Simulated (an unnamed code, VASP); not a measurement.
# Os (Osmium): VASP beside the unnamed code, part 2 of 2

Aim: how closely do two programs agree when they are given the same cell, functional and k mesh? The structure shown is the end of the unnamed-code relaxation below.

VASP 6.6.1 and the unnamed code.

So far. Step 3 (VASP: single point, LDA, pair 1): The run ends at a pressure of -4.40 GPa.

**6. VASP: single point, LDA, pair 2 (continued)**

Level of this step: LDA; plane waves and PAW (Os) (VASP).

Numbers of over 12 decimals in the logs are rounded to 6 here.

From OUTCAR (step 6):

```text
  Total        0.1030922      0.1030922     -3.7658825     -0.0000000     -0.0000000     -0.0000000
  in kB        5.9255298      5.9255298   -216.4552691     -0.0000000     -0.0000000     -0.0000000
  external PRESSURE =     -68.2014031 kB  Pullay stress =       0.0000000 kB

 POSITION                                       TOTAL-FORCE (eV/Angst)
 -----------------------------------------------------------------------------------
      0.00000      1.55807      1.10490        -0.000000      0.000000      0.000000
      1.34933      0.77904      3.31469         0.000000     -0.000000      0.000000
 -----------------------------------------------------------------------------------
    total drift:                               -0.000000     -0.000000      0.000000

  FREE ENERGIE OF THE ION-ELECTRON SYSTEM (eV)
  ---------------------------------------------------
  free  energy   TOTEN  =       -25.2475119782 eV

  energy  without entropy=      -25.2472720660  energy(sigma->0) =      -25.24743201

[... 1 part as in an earlier step ...]

[... 2 further parts left out ...]
[key lines of the parts left out:]
E-fermi :   9.4375
```

The run ends at a pressure of -6.82 GPa.

**7. Differences**

What differs besides the data sets and the points named for the pairs above, as far as they apply: the data sets hold 32 valence electrons in the unnamed code (on its PAW soft_1 files) and 16 in VASP. Total energies have different zeros and are not compared.

Both answers:

```
      quantity  unnamed  VASP  difference
pressure (GPa)   -7.47  -6.82       -0.65
```

**8. The unnamed code: relaxation, LDA**

This run makes the geometry at which the two programs are then compared. The cell compared in this pair holds 28.05 Å³, against 27.87 Å³ for the pair before.

The structure compared here is the end of the unnamed-code relaxation.

File input.yaml:

```yaml
crystal:
  lattice:
    - [2.6986605081, 0.0, 0.0]
    - [-1.3493302541, 2.3371085562, 0.0]
    - [0.0, 0.0, 4.4624993491]
  atoms:
    - { symbol: Os, position: [0.3333333323, 0.6666666677, 0.25] }
    - { symbol: Os, position: [0.6666666677, 0.3333333323, 0.75] }
kpoints:
  mp_grid: { grid: [18, 18, 12] }
hamiltonian:
  xc: lda
  pseudopotentials: { kind: paw, paw: { folder: soft_1 }, xc_functional: pbe }
scf:
  occupations: { method: methfessel_paxton, width: 0.2 }
output:
  forces: true
  stress: true
  eigenvalues: true
relax:
  adjacent_minimum: "off"
  f_tol: 0.001
  max_steps: 60
  cell: { stress_tol: 0.01, fix: [c, angles] }
```

On the command line:

```bash
> dft run input.yaml --threads 4 --pin off --max-ram 10240MiB --backend cpu --events-out ev --progress --plain --runs-dir out
```

The log of the run:

```text
[...]
Crystal: 2 atoms, lattice volume = 28.145 Å³
Basis set: ecut = 420 eV, 549 PW (Γ)
Bands: 20, of which v1, the nominal top of the filled ones, is band 16 counted from 1 (15 counted from 0)
Symmetry: 8 space group operations
k-points: 637 of 3888
[...]
k-point 636: bands = [... 12 lower, 24.5745, 24.5745, 25.4713, 25.4713, 28.2624, 28.2624, 28.8740, 28.8740]
--- Relaxed structure (4 steps of the walk, 3 accepted, 1 SCFs on fresh bases) ---
[...]
cell:  # Å, volume = 28.0467 Å³
    - [2.693931, 2.881699945319559e-11, 0.0]
    - [-1.346965, 2.333013, 0.0]
    - [0.0, 0.0, 4.4624993491]
  atoms:
    - { symbol: Os, position: [0.333333, 0.666667, 0.25] }
    - { symbol: Os, position: [0.666667, 0.333333, 0.75] }
[key lines of the parts left out:]
SCF converged after 4 iterations
Free energy (F): -22238.969168 eV
Fermi energy:    25.569728 eV
P = ⅓ Tr σ = -9.6715 GPa (-96.715 kbar)
```

Elapsed: 21 s, on 4 threads of Arm Neoverse V1, shared host; peak memory 0.58 GiB.

**9. VASP: single point, LDA, pair 3**

The same cell, functional (in two slightly different forms), mesh and smearing now go to VASP, with its own data sets.

File INCAR:

```
SYSTEM = Os
PREC = Accurate
ENCUT = 600
EDIFF = 1E-06
NELM = 120
ISMEAR = 1
SIGMA = 0.2
LREAL = .FALSE.
ALGO = Normal
GGA = PW92
NBANDS = 14
LASPH = .TRUE.
LORBIT = 11
LWAVE = .FALSE.
LCHARG = .FALSE.
ISIF = 2
GGA_COMPAT = .FALSE.
KPAR = 2
```

File POSCAR:

```
Os
1.0
    2.6939308317      0.0000000000      0.0000000000
   -1.3469654159      2.3330125363      0.0000000000
    0.0000000000      0.0000000000      4.4624993491
Os
2
Direct
    0.3333333379      0.6666666713      0.2500000000
    0.6666666713      0.3333333379      0.7500000000
```

File KPOINTS:

```
Automatic mesh
0
Gamma
18 18 12
0 0 0
```

PAW data sets: Os (LDA family, release 64).

On the command line:

```bash
> mpirun -np 2 vasp_std
```

The log of the run:

```text
[... set-up lines as in an earlier step ...]
 entering main loop
       N       E                     dE             d eps       ncg     rms          rms(c)
DAV:   1     0.110831953861E+03    0.11083E+03   -0.82192E+03  7252   0.123E+03
DAV:   2    -0.208062831392E+02   -0.13164E+03   -0.11636E+03  7420   0.358E+02
DAV:   3    -0.267464011651E+02   -0.59401E+01   -0.56032E+01  9448   0.669E+01
DAV:   4    -0.268088127366E+02   -0.62412E-01   -0.62201E-01  8026   0.702E+00
[...]
DAV:  10    -0.252051595386E+02   -0.87010E-05   -0.25926E-05  9124   0.406E-02    0.154E-02
DAV:  11    -0.252051513735E+02    0.81651E-05   -0.22668E-06  7468   0.181E-02    0.969E-04
DAV:  12    -0.252051512811E+02    0.92373E-07   -0.99279E-08  4376   0.277E-03
   1 F= -.25205151E+02 E0= -.25204709E+02  d E =-.132537E-02
```

From OUTCAR (step 9):

```text
  Total        0.0902541      0.0902541     -4.9422887     -0.0000000      0.0000000      0.0000000
  in kB        5.1557979      5.1557979   -282.3299932     -0.0000000      0.0000000      0.0000000
  external PRESSURE =     -90.6727991 kB  Pullay stress =       0.0000000 kB

 POSITION                                       TOTAL-FORCE (eV/Angst)
 -----------------------------------------------------------------------------------
      0.00000      1.55534      1.11562        -0.000000     -0.000000      0.000000
      1.34697      0.77767      3.34687         0.000000      0.000000      0.000000
 -----------------------------------------------------------------------------------
    total drift:                               -0.000000     -0.000001      0.000000

  FREE ENERGIE OF THE ION-ELECTRON SYSTEM (eV)
  ---------------------------------------------------
  free  energy   TOTEN  =       -25.2051512811 eV

  energy  without entropy=      -25.2038259074  energy(sigma->0) =      -25.20470949

[... 1 part as in an earlier step ...]

[... 2 further parts left out ...]
[key lines of the parts left out:]
E-fermi :   9.3445
```

The run ends at a pressure of -9.07 GPa.

**10. Differences**

What differs besides the data sets and the points named for the pairs above, as far as they apply: the data sets hold 32 valence electrons in the unnamed code (on its PAW soft_1 files) and 16 in VASP. Total energies have different zeros and are not compared.

Both answers:

```
      quantity  unnamed  VASP  difference
pressure (GPa)   -9.67  -9.07       -0.60
```

**11. Outcome**

* difference in pressure (single point, LDA, pair 1): -0.69 GPa
* difference in pressure (single point, LDA, pair 2): -0.65 GPa
* difference in pressure (single point, LDA, pair 3): -0.60 GPa

What this shows: The difference in pressure is -0.69 GPa (single point, LDA, pair 1), within the 1 GPa picked in this series as the mark of a large difference. The data sets hold unlike numbers of valence electrons (32 in the unnamed code and 16 in VASP), so part of the differences may come from the potentials. Such differences can come from data sets, numerical settings and the points named under the comparisons, not from the functional's error against experiment.

[Lines on the potential files, build, host, timing and source positions are cut from VASP's logs without a mark.]

[Logs are printed without paths, hosts, clocks, repeated set-up lines and the standing remarks that a program may print on its own settings, such as how far it seeks lower states.]

[Hosts, paths, dates, database ids (printed as entryN), source tags and the programs' standing remarks are cut or masked in the printed files.]

[VASP runs that did not converge can be left out without a line of their own.]
